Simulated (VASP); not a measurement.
# MgO (Fm-3m) in VASP: a series of runs, part 2 of 3

VASP 6.6.1. Earlier steps stand in the parts before.

### 3 Vibrations by perturbation theory, PBEsol

This run uses another cell than the first one, of 9.30 Å³/atom, 0.974 times its volume.

Contents of INCAR:

```
SYSTEM = MgO
  PREC = Accurate
  ENCUT = 520
  EDIFF = 1E-8
  ISMEAR = 0
  SIGMA = 0.01
  LREAL = .False.
  LASPH = .True.
  NELM = 60
  ALGO = Normal
  ISIF = 2
  LWAVE = .False.
  LCHARG = .True.
  GGA = PS
  IBRION = 8
  NSW = 1
  LEPSILON = .True.
```

Contents of KPOINTS:

```
Automatic mesh
0
Gamma
  10 10 10
  0 0 0
```

Contents of POSCAR:

```
MgO
1.0
    0.0000000000      2.1026649914      2.1026649914
    2.1026649914      0.0000000000      2.1026649914
    2.1026649914      2.1026649914      0.0000000000
Mg O
1 1
Direct
    0.0000000000      0.0000000000      0.0000000000
    0.5000000000      0.5000000000      0.5000000000
```

Potentials or basis: VASP PAW PBE potentials, release 64 (Mg, O).

The run is started by

```sh
cat potpaw_PBE.64/Mg/POTCAR potpaw_PBE.64/O/POTCAR > POTCAR
mpirun -np 1 vasp_std > vasp.out
```

OUTCAR:

```text
SYSTEM = MgO
   PREC = Accurate
   ENCUT = 520
   EDIFF = 1E-8
   ISMEAR = 0
   LREAL = .False.
   LASPH = .True.
   NELM = 60
   ISIF = 2
   GGA = PS
   IBRION = 8
   NSW = 1
   LEPSILON = .True.

 ion  position               nearest neighbor table
   1  0.000  0.000  0.000-   2 2.10   2 2.10   2 2.10   2 2.10   2 2.10   2 2.10
   2  0.500  0.500  0.500-   1 2.10   1 2.10   1 2.10   1 2.10   1 2.10   1 2.10

  LATTYP: Found a face centered cubic cell.
 ALAT       =     4.2053299828

  Lattice vectors:

 A1 = (   0.0000000000,   2.1026649914,   2.1026649914)
 A2 = (   2.1026649914,   0.0000000000,   2.1026649914)
 A3 = (   2.1026649914,   2.1026649914,   0.0000000000)

Analysis of symmetry for initial positions (statically):
=====================================================================
 Subroutine PRICEL returns:
 Original cell was already a primitive cell.

 Routine SETGRP: Setting up the symmetry group for a
 face centered cubic supercell.

 Subroutine GETGRP returns: Found 48 space group operations
 (whereof 48 operations were pure point group operations)
 out of a pool of 48 trial point group operations.

The static configuration has the point symmetry O_h .

Analysis of symmetry for dynamics (positions and initial velocities):
=====================================================================
 Subroutine PRICEL returns:
 Original cell was already a primitive cell.

 Routine SETGRP: Setting up the symmetry group for a
 face centered cubic supercell.

 Subroutine GETGRP returns: Found 48 space group operations
 (whereof 48 operations were pure point group operations)
 out of a pool of 48 trial point group operations.

The dynamic configuration has the point symmetry O_h .

 Subroutine INISYM returns: Found 48 space group operations
 (whereof 48 operations are pure point group operations),
 and found     1 'primitive' translations

----------------------------------------------------------------------------------------

                                     Primitive cell

  volume of cell :      18.5926

  direct lattice vectors                    reciprocal lattice vectors
     0.000000000  2.102664991  2.102664991    -0.237793468  0.237793468  0.237793468
     2.102664991  0.000000000  2.102664991     0.237793468 -0.237793468  0.237793468
     2.102664991  2.102664991  0.000000000     0.237793468  0.237793468 -0.237793468

  length of vectors
     2.973617348  2.973617348  2.973617348     0.411870368  0.411870368  0.411870368

  position of ions in fractional coordinates (direct lattice)
     0.000000000  0.000000000  0.000000000
[... 455 lines left out ...]
 -----------------------------------------------------------------------------
    -0.00013  0.00000  0.00000
     0.00000 -0.00013 -0.00000
     0.00000  0.00000 -0.00015

--------------------------------------- Ionic step        4  -------------------------------------------

------------------------ aborting loop because EDIFF is reached ----------------------------------------

[... ionic steps 5 to 6 ...]

--------------------------------------- Ionic step        7  -------------------------------------------

 Free energy of the ion-electron system (eV)
  ---------------------------------------------------
  ---------------------------------------------------
  free energy    TOTEN  =        -0.35752131 eV

  energy without entropy =       -0.35752131

------------------------ aborting loop because EDIFF is reached ----------------------------------------

 INTERNAL STRAIN TENSOR  FOR ION    2  DIRECTION 1   (eV/Angst):
 -----------------------------------------------------------------------------
    -0.00441  0.00000  0.00000
    -0.00000  0.00696  0.00000
    -0.00000  0.00000  0.00696

 MACROSCOPIC STATIC DIELECTRIC TENSOR (including local field effects in DFT)
 ------------------------------------------------------
           3.160915     0.000000     0.000000
           0.000000     3.160915     0.000000
          -0.000000    -0.000000     3.160915
 ------------------------------------------------------

 PIEZOELECTRIC TENSOR (including local field effects)  for field in x, y, z        (e  Angst)
          XX          YY          ZZ          XY          YZ          ZX
  --------------------------------------------------------------------------------
  x     0.00000     0.00000     0.00000     0.00000     0.00000     0.00000
  y     0.00000     0.00000     0.00000     0.00000     0.00000     0.00000
  z     0.00000     0.00000     0.00000     0.00000     0.00000     0.00000

 PIEZOELECTRIC TENSOR (including local field effects)  for field in x, y, z        (C/m^2)
          XX          YY          ZZ          XY          YZ          ZX
  --------------------------------------------------------------------------------
  x     0.00000     0.00000     0.00000     0.00000     0.00000     0.00000
  y     0.00000     0.00000     0.00000     0.00000     0.00000     0.00000
  z     0.00000     0.00000     0.00000     0.00000     0.00000     0.00000

 BORN EFFECTIVE CHARGES (including local field effects) (in |e|, cummulative output)
 ---------------------------------------------------------------------------------
 ion    1
    1     1.96399     0.00000    -0.00000
    2    -0.00000     1.96399    -0.00000
    3    -0.00000     0.00000     1.96399
 ion    2
    1    -1.96399    -0.00000     0.00000
    2     0.00000    -1.96399     0.00000
    3     0.00000    -0.00000    -1.96399

 INTERNAL STRAIN TENSOR FOR ION    2 for displacements in x,y,z  (eV/Angst):
          X           Y           Z          XY          YZ          ZX
  --------------------------------------------------------------------------------
  x     0.00000     0.00000     0.00000     0.00000     0.00000     0.00000
  y     0.00000     0.00000     0.00000     0.00000     0.00000     0.00000
  z     0.00000     0.00000     0.00000     0.00000     0.00000     0.00000

 SECOND DERIVATIVES (NOT SYMMETRIZED)
 ------------------------------------
               1X          1Y          1Z          2X          2Y          2Z
  1X    -5.553263    0.000000    0.000000    5.553263    0.000000    0.000000
  1Y     0.000000   -5.553263    0.000000    0.000000    5.553263    0.000000
  1Z     0.000000    0.000000   -5.553263    0.000000    0.000000    5.553263
  2X     5.570493    0.000000    0.000000   -5.570493    0.000000    0.000000
  2Y     0.000000    5.570493    0.000000    0.000000   -5.570493    0.000000
  2Z     0.000000    0.000000    5.570493    0.000000    0.000000   -5.570493

 Eigenvectors and eigenvalues of the dynamical matrix
 ----------------------------------------------------

   1 f  =   11.871416 THz    74.590309 2PiTHz  395.987829 cm-1    49.096211 meV
             X         Y         Z           dx          dy          dz
      0.000000  0.000000  0.000000    -0.053099    0.627226    0.000000
      2.102665  2.102665  2.102665     0.065546   -0.774256    0.000000
[... 21 lines left out ...]
   6 f/i=    0.008994 THz     0.056509 2PiTHz    0.299998 cm-1     0.037195 meV
             X         Y         Z           dx          dy          dz
      0.000000  0.000000  0.000000     0.000000    0.000000    0.777025
      2.102665  2.102665  2.102665     0.000000    0.000000    0.629470

--------------------------------------------------------------------------------------------------------

 MACROSCOPIC STATIC DIELECTRIC TENSOR IONIC CONTRIBUTION
 ------------------------------------------------------
           6.749677     0.000000    -0.000000
           0.000000     6.749677     0.000000
          -0.000000     0.000000     6.749677
 ------------------------------------------------------

 ELASTIC MODULI CONTR FROM IONIC RELAXATION (kBar)
 Direction    XX          YY          ZZ          XY          YZ          ZX
 --------------------------------------------------------------------------------
 XX           0.0000      0.0000      0.0000      0.0000      0.0000      0.0000
 YY           0.0000      0.0000      0.0000      0.0000      0.0000      0.0000
 ZZ           0.0000      0.0000      0.0000      0.0000      0.0000      0.0000
 XY           0.0000      0.0000      0.0000      0.0000      0.0000      0.0000
 YZ           0.0000      0.0000      0.0000      0.0000      0.0000      0.0000
 ZX           0.0000      0.0000      0.0000      0.0000      0.0000      0.0000
 --------------------------------------------------------------------------------

 PIEZOELECTRIC TENSOR IONIC CONTR  for field in x, y, z        (C/m^2)
          XX          YY          ZZ          XY          YZ          ZX
  --------------------------------------------------------------------------------
  x     0.00000     0.00000     0.00000     0.00000     0.00000     0.00000
  y     0.00000     0.00000     0.00000     0.00000     0.00000     0.00000
  z     0.00000     0.00000     0.00000     0.00000     0.00000     0.00000
```

OSZICAR:

```text
N       E                     dE             d eps       ncg     rms          rms(c)
DAV:   1     0.101330270556E+02    0.10133E+02   -0.50944E+03   888   0.909E+02
DAV:   2    -0.136250064631E+02   -0.23758E+02   -0.23042E+02   960   0.139E+02
[... 132 lines left out ...]
RMM:   5    -0.357529831064E+00    0.34112E-05   -0.63170E-06  2649   0.289E-02    0.151E-03
RMM:   6    -0.357529401572E+00    0.42949E-06   -0.76183E-08  2742   0.278E-03    0.868E-04
RMM:   7    -0.357520950566E+00    0.84510E-05   -0.15826E-08  2745   0.102E-03    0.993E-05
RMM:   8    -0.357521251469E+00   -0.30090E-06   -0.96648E-09  2605   0.183E-04    0.199E-05
RMM:   9    -0.357521309292E+00   -0.57823E-07   -0.96846E-09  2828   0.117E-04    0.346E-06
RMM:  10    -0.357521313331E+00   -0.40386E-08   -0.10143E-08  2550   0.799E-05    0.671E-07
 Linear response finished
```

stdout:

```text
POSCAR found type information on POSCAR MgO
 POSCAR found :  2 types and       2 ions
 scaLAPACK will be used
 -----------------------------------------------------------------------------
|                                                                             |
|                                                                             |
[... 39 lines left out ...]
 first order change of Fermi-energy   0.50396E-04
 force on displaced ion       1 direction 1 :  -5.553   0.000   0.000
 Born effective charge ion    1 direction 1 :   1.964   0.000   0.000
 Linear response progress:
 first order change of Fermi-energy   0.12438E-02
 force on displaced ion       2 direction 1 :  -5.570   0.000   0.000
 Born effective charge ion    2 direction 1 :  -1.964   0.000   0.000
 Born effective charges drift removed
 Linear response finished
```

Run time: 68 s. Hardware: 1 thread of AMD EPYC 9R45 (Zen 5), shared host; peak memory 0.16 GiB.

Results:

| Property | Result |
| --- | --- |
| Electronic dielectric tensor (diagonal) | 3.16 |
| Born charges (mean of the diagonal) | Mg +1.96; O -1.96 e |
| Highest phonon frequency at Γ, LO-TO splitting left out | 396 cm⁻¹ |

Phonon frequencies in cm⁻¹ (negative: imaginary):
```csv
q point,frequencies
"(0.000, 0.000, 0.000)",0 0 0 396 396 396
```

Electronic dielectric tensor:
```
3.16 0.00 0.00
0.00 3.16 0.00
0.00 0.00 3.16
```

Born effective charge tensors (e):
atom 1, Mg
```
1.96 0.00 0.00
0.00 1.96 0.00
0.00 0.00 1.96
```
atom 2, O
```
-1.96  0.00  0.00
 0.00 -1.96  0.00
 0.00  0.00 -1.96
```

Caveat: the PAW data sets were made with another functional, which shifts forces and pressure a little.

(Part 2 of 3 ends here.)
